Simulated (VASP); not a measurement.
# Y2H2C (P-3m1) in VASP: notebook

Runs on Y2H2C. Level: r2SCAN. Tasks: single point.

Everything below comes from runs of VASP 6.6.1. Logs are shortened: lines on timing, memory, paths and dates and some standing lists are left out, and cuts for length are marked.

**1. The cell of the first run**

Symmetry: P-3m1, No. 164, trigonal system. Conventional cell: a = 3.641 Å, b = 3.641 Å, c = 5.963 Å, α = 90.00°, β = 90.00°, γ = 120.00°. Y (site symmetry 3m) has 4 H at 2.29 to 2.32 Å and 3 C at 2.50 Å within 3.0 Å. Within 3.0 Å of H (site symmetry 3m) lie 4 Y at 2.29 to 2.32 Å and 3 H at 2.48 Å. C (site symmetry -3m) has 6 Y at 2.50 Å and 6 H at 3.13 Å within 3.3 Å.

**2. Single point, r2SCAN**

Contents of POSCAR:

```
Y2H2C
1.0
    3.6410538762      0.0000000000      0.0000000000
   -1.8205269381      3.1532451533      0.0000000000
    0.0000000000      0.0000000000      5.9634943300
Y H C
2 2 1
Direct
    0.3333333333      0.6666666667      0.2255500239
    0.6666666667      0.3333333333      0.7744499761
    0.3333333333      0.6666666667      0.6101754072
    0.6666666667      0.3333333333      0.3898245928
    0.0000000000      0.0000000000      0.0000000000
```

Contents of INCAR.step1:

```
ALGO     = Normal         # electronic algorithm
EDIFF    = 1E-4           # SCF threshold, eV
ENCUT    = 520            # plane-wave cutoff, eV
GGA      = PE             # functional
ISMEAR   = -1             # smearing method
LASPH    = T              # aspherical terms in the spheres
LCHARG   = F              # write CHGCAR
LREAL    = F              # projectors in reciprocal space
LWAVE    = T              # write WAVECAR
NBANDS   = 22             # bands
NELM     = 80             # most SCF steps
PREC     = Accurate       # precision mode
SIGMA    = 0.1            # smearing width, eV
```

Contents of INCAR.step2:

```
ALGO     = Normal         # electronic algorithm
EDIFF    = 1E-7           # SCF threshold, eV
ENCUT    = 520            # plane-wave cutoff, eV
ISIF     = 2              # what is computed and relaxed
ISMEAR   = -1             # smearing method
ISTART   = 1            
LASPH    = T              # aspherical terms in the spheres
LCHARG   = T              # write CHGCAR
LELF     = T              # ELF
LMIXTAU  = T            
LREAL    = F              # projectors in reciprocal space
LVHAR    = T            
LWAVE    = F              # write WAVECAR
METAGGA  = R2SCAN         # meta-GGA
NBANDS   = 22             # bands
NELM     = 80             # most SCF steps
PREC     = Accurate       # precision mode
SIGMA    = 0.1            # smearing width, eV
```

Contents of KPOINTS:

```
k-points
0
Gamma
  11 11 6
```

Potentials or basis: VASP PAW PBE potentials, release 64 (Y_sv, H, C).

Command:

```console
$ cat potpaw_PBE.64/Y_sv/POTCAR potpaw_PBE.64/H/POTCAR potpaw_PBE.64/C/POTCAR > POTCAR
$ cp INCAR.step1 INCAR
$ mpirun -np 1 vasp_std > vasp.out
$ cp INCAR.step2 INCAR
$ mpirun -np 1 vasp_std > vasp.out
```

OUTCAR:

```text
EDIFF = 1E-7
   ENCUT = 520
   ISIF = 2
   ISMEAR = -1
   ISTART = 1
   LASPH = T
   LREAL = F
   METAGGA = R2SCAN
   NELM = 80
   PREC = Accurate

 ion  position               nearest neighbor table
   1  0.333  0.667  0.226-   3 2.29   4 2.32   4 2.32   4 2.32   5 2.50   5 2.50   5 2.50   2 3.41
                             2 3.41   2 3.41   2 3.89   2 3.89   2 3.89
   2  0.667  0.333  0.774-   4 2.29   3 2.32   3 2.32   3 2.32   5 2.50   5 2.50   5 2.50   1 3.41
                             1 3.41   1 3.41   1 3.89   1 3.89   1 3.89
   3  0.333  0.667  0.610-   1 2.29   2 2.32   2 2.32   2 2.32
   4  0.667  0.333  0.390-   2 2.29   1 2.32   1 2.32   1 2.32
   5  0.000  0.000  0.000-   1 2.50   2 2.50   1 2.50   2 2.50   2 2.50   1 2.50

  LATTYP: Found a hexagonal cell.
 ALAT       =     3.6410538762
 C/A-ratio  =     1.6378484177

  Lattice vectors:

 A1 = (   3.6410538762,   0.0000000000,   0.0000000000)
 A2 = (  -1.8205269381,   3.1532451533,   0.0000000000)
 A3 = (   0.0000000000,   0.0000000000,   5.9634943300)

Analysis of symmetry for initial positions (statically):
=====================================================================
 Subroutine PRICEL returns:
 Original cell was already a primitive cell.

 Routine SETGRP: Setting up the symmetry group for a
 hexagonal supercell.

 Subroutine GETGRP returns: Found 12 space group operations
 (whereof 12 operations were pure point group operations)
 out of a pool of 24 trial point group operations.

The static configuration has the point symmetry D_3d.

Analysis of symmetry for dynamics (positions and initial velocities):
=====================================================================
 Subroutine PRICEL returns:
 Original cell was already a primitive cell.

 Routine SETGRP: Setting up the symmetry group for a
 hexagonal supercell.

 Subroutine GETGRP returns: Found 12 space group operations
 (whereof 12 operations were pure point group operations)
 out of a pool of 24 trial point group operations.

The dynamic configuration has the point symmetry D_3d.

 Subroutine INISYM returns: Found 12 space group operations
 (whereof 12 operations are pure point group operations),
 and found     1 'primitive' translations

----------------------------------------------------------------------------------------

                                     Primitive cell

  volume of cell :      68.4677

  direct lattice vectors                    reciprocal lattice vectors
     3.641053876  0.000000000  0.000000000     0.274645758  0.158566802  0.000000000
    -1.820526938  3.153245153  0.000000000     0.000000000  0.317133604  0.000000000
     0.000000000  0.000000000  5.963494330     0.000000000  0.000000000  0.167686921

  length of vectors
     3.641053876  3.641053876  5.963494330     0.317133604  0.317133604  0.167686921

  position of ions in fractional coordinates (direct lattice)
     0.333333333  0.666666667  0.225550024
     0.666666667  0.333333333  0.774449976
     0.333333333  0.666666667  0.610175407
     0.666666667  0.333333333  0.389824593
     0.000000000  0.000000000  0.000000000

  ion indices of the primitive-cell ions
   primitive index   ion index
                 1           1
                 2           2
                 3           3
                 4           4
                 5           5

----------------------------------------------------------------------------------------

 KPOINTS: k-points

Automatic generation of k-mesh.
 Grid dimensions read from file:
 generate k-points for:   11   11    6

 Generating k-lattice:

  Cartesian coordinates                     Fractional coordinates (reciprocal lattice)
     0.024967796  0.014415164  0.000000000     0.090909091 -0.000000000  0.000000000
     0.000000000  0.028830328  0.000000000     0.000000000  0.090909091  0.000000000
     0.000000000  0.000000000  0.027947820     0.000000000  0.000000000  0.166666667

  Length of vectors
     0.028830328  0.028830328  0.027947820

  Shift w.r.t. Gamma in fractional coordinates (k-lattice)
     0.000000000  0.000000000  0.000000000

 Subroutine IBZKPT returns following result:
 ===========================================

 Found     84 irreducible k-points:

 Following reciprocal coordinates:
            Coordinates               Weight
  0.000000  0.000000  0.000000      1.000000
  0.090909 -0.000000  0.000000      6.000000
  0.181818 -0.000000  0.000000      6.000000
  0.272727 -0.000000  0.000000      6.000000
  0.363636 -0.000000  0.000000      6.000000
  0.454545  0.000000  0.000000      6.000000
[... 16 lines left out ...]
  0.000000  0.272727  0.166667      6.000000
  0.363636 -0.000000  0.166667      6.000000
 [... further k-points ...]
   k-points           NKPTS =     84   k-points in BZ     NKDIM =     84   number of bands    NBANDS=     22
   number of dos      NEDOS =    301   number of ions     NIONS =      5
   total plane-waves  NPLWV =  37632
   dimension x,y,z NGX =    28 NGY =   28 NGZ =   48
   dimension x,y,z NGXF=    56 NGYF=   56 NGZF=   96
   ions per type =               2   2   1
   NGX,Y,Z   is equivalent  to a cutoff of  12.78, 12.78, 13.38 a.u.
   NGXF,Y,Z  is equivalent  to a cutoff of  25.57, 25.57, 26.76 a.u.
 SYSTEM =  unknown system
   PREC   = accura    normal or accurate (medium, high low for compatibility)
   ISTART =      1    job   : 0-new  1-cont  2-samecut
   ICHARG =      0    charge: 1-file 2-atom 10-const
   ISPIN  =      1    spin polarized calculation?
   LNONCOLLINEAR =      F non collinear calculations
   LSORBIT =      F    spin-orbit coupling
   LASPH  =      T    aspherical Exc in radial PAW
   ENCUT  =  520.0 eV  38.22 Ry    6.18 a.u.   6.77  6.77 11.09*2*pi/ulx,y,z
   NELM   =     80;   NELMIN=  2; NELMDL=  0     # of ELM steps
   EDIFF  = 0.1E-06   stopping-criterion for ELM
   LREAL  =      F    real-space projection
   EDIFFG = 0.1E-05   stopping-criterion for IOM
   NSW    =      0    number of steps for IOM
   IBRION =     -1    ionic relax: 0-MD 1-quasi-New 2-CG
   NFREE  =      0    steps in history (QN), initial steepest desc. (CG)
   ISIF   =      2    stress and relaxation
   ISYM   =      2    0-nonsym 1-usesym 2-fastsym
   POTIM  = 0.5000    time-step for ionic-motion
   TEBEG  =    0.0;   TEEND  =   0.0 temperature during run
   PSTRESS=    0.0 pullay stress
   NELECT =      28.0000    total number of electrons
   NUPDOWN=      -1.0000    fix difference up-down
   EMIN   =  10.00;   EMAX   =-10.00  energy-range for DOS
   EFERMI =   0.00;   METHOD = LEGACY
   ISMEAR =    -1;   SIGMA  =   0.10  broadening in eV -4-tet -1-fermi 0-gaus
   EFERMI_NEDOS =   21; number of points for ismear=-14 and -15
   IALGO  =     38    algorithm
   IMIX   =      4    mixing-type and parameters
     AMIX     =   0.40;   BMIX     =  1.00
     AMIX_MAG =   1.60;   BMIX_MAG =  1.00
  volume/ion in A,a.u.               =      13.69        92.41
  Fermi-wavevector in a.u.,A,eV,Ry     =   1.215157  2.296313 20.090442  1.476606
  Thomas-Fermi vector in A             =   2.350553
   LORBIT       =      0    0 simple, 1 ext, 2 COOP (PROOUT), +10 PAW based schemes
   METAGGA = R2SCAN    functional components
   LHFCALC =     F    Hartree Fock is set to
   AEXX    =    0.0000 exact exchange contribution
   IVDW    =     0    specifies the selected vdW correction
   LEPSILON=     F    determine dielectric tensor
   LRPA    =     F    only Hartree local field effects (RPA)
 non-spin polarized calculation
  energy-cutoff  :      520.00
  volume of cell :       68.47
 maximum number of plane-waves:      1864
 NGX is ok and might be reduce to    28
   NGX = 13   NGY = 13   NGZ = 23

 number of electron      28.0000000 magnetization

 Free energy of the ion-electron system (eV)
  ---------------------------------------------------
  ext. energy  EPLUGINS =         0.00000000
  ---------------------------------------------------
  free energy    TOTEN  =       -60.88719503 eV

  energy without entropy =      -60.87562823  energy(sigma->0) =      -60.88141163

 E-fermi :   3.2260     XC(G=0): -10.7402

 val. band max:        3.0524936560   @ k =   0.0000   0.0909   0.1667
 cond. band min:       3.2652259152   @ k =   0.0000   0.0000   0.1667
 fundamental gap:      0.2127322592
 Fermi energy:         3.2260353873

 k-point     1 :       0.0000    0.0000    0.0000
  band No.  band energies     occupation
      1     -39.7106      2.00000
      2     -39.6303      2.00000
      3     -19.4963      2.00000
      4     -18.8899      2.00000
      5     -18.8899      2.00000
      6     -18.8142      2.00000
[... 14 lines left out ...]
     21       8.1235      0.00000
     22       9.4910      0.00000

 k-point     2 :       0.0909   -0.0000    0.0000
  band No.  band energies     occupation
      1     -39.7058      2.00000
      2     -39.6284      2.00000
      3     -19.4791      2.00000
      4     -18.9346      2.00000
      5     -18.9039      2.00000
      6     -18.8507      2.00000
[... 14 lines left out ...]
     21       8.4949      0.00000
     22      10.0352      0.00000

 k-point     3 :       0.1818   -0.0000    0.0000
  band No.  band energies     occupation
      1     -39.6926      2.00000
      2     -39.6235      2.00000
      3     -19.4318      2.00000
      4     -19.0471      2.00000
      5     -18.9460      2.00000
      6     -18.9384      2.00000
[... 14 lines left out ...]
     21       9.2328      0.00000
     22      10.0594      0.00000
[... 476 lines left out ...]
 k-point    23 :       0.0000    0.2727    0.1667
  band No.  band energies     occupation
      1     -39.6721      2.00000
      2     -39.6204      2.00000
      3     -19.3806      2.00000
      4     -19.1534      2.00000
      5     -19.0759      2.00000
      6     -18.9736      2.00000
[... 14 lines left out ...]
     21       9.5659      0.00000
     22      10.3084      0.00000

 k-point    24 :       0.3636   -0.0000    0.1667
  band No.  band energies     occupation
      1     -39.6542      2.00000
      2     -39.6164      2.00000
      3     -19.3513      2.00000
      4     -19.3197      2.00000
      5     -19.1003      2.00000
      6     -19.0108      2.00000
[... 14 lines left out ...]
     21       9.2806      0.00000
     22      10.4424      0.00000

 [... further k-points ...]

------------------------ aborting loop because EDIFF is reached ----------------------------------------

  FORCE on cell =-STRESS in cart. coord.  units (eV):
  Direction    XX          YY          ZZ          XY          YZ          ZX
  --------------------------------------------------------------------------------------
  -------------------------------------------------------------------------------------
  Total        0.8914334      0.8914334      0.7742620      0.0000000     -0.0000000      0.0000000
  in kB       20.8599783     20.8599783     18.1181084      0.0000000     -0.0000000      0.0000000
  external PRESSURE =      19.9460217 kB  Pullay stress =       0.0000000 kB

 VOLUME and BASIS-vectors are now :
 -----------------------------------------------------------------------------
  energy-cutoff  :      520.00
  volume of cell :       68.47
      direct lattice vectors                 reciprocal lattice vectors
     3.641053876  0.000000000  0.000000000     0.274645758  0.158566802  0.000000000
    -1.820526938  3.153245153  0.000000000     0.000000000  0.317133604  0.000000000
     0.000000000  0.000000000  5.963494330     0.000000000  0.000000000  0.167686921

 POSITION                                       TOTAL-FORCE (eV/Angst)
 -----------------------------------------------------------------------------------
     -0.00000      2.10216      1.34507         0.000000     -0.000000      0.010231
      1.82053      1.05108      4.61843        -0.000000      0.000000     -0.010231
     -0.00000      2.10216      3.63878         0.000000      0.000000      0.000229
      1.82053      1.05108      2.32472        -0.000000     -0.000000     -0.000229
      0.00000      0.00000      0.00000        -0.000000      0.000000      0.000000
 -----------------------------------------------------------------------------------
    total drift:                                0.000000     -0.000000      0.000000

  FREE ENERGIE OF THE ION-ELECTRON SYSTEM (eV)
  ---------------------------------------------------
  free  energy   TOTEN  =       -60.8871950272 eV

  energy  without entropy=      -60.8756282309  energy(sigma->0) =      -60.88141163
```

Wall time 15 min (1 thread of Oxide Virtual Turin-like, shared host); peak memory 0.27 GiB.

What came out:

```yaml
Free_energy: -60.8872 eV
Pressure: 2.0 GPa
Largest_force: 0.010 eV/Å
Band_gap_on_the_k_mesh: zero (bands 14 and 15 overlap by 0.54 eV)
```

Forces in eV/Å, atoms in the order of the input:
```
Y    0.000  0.000  0.010
Y    0.000  0.000 -0.010
H    0.000  0.000  0.000
H    0.000  0.000  0.000
C    0.000  0.000  0.000
```

Caveat: the PAW data sets were made with another functional, which shifts forces and pressure a little.

(Part 1 of 2 ends here.)

The gap in the log of VASP goes by the Fermi energy; the results here count the filled bands.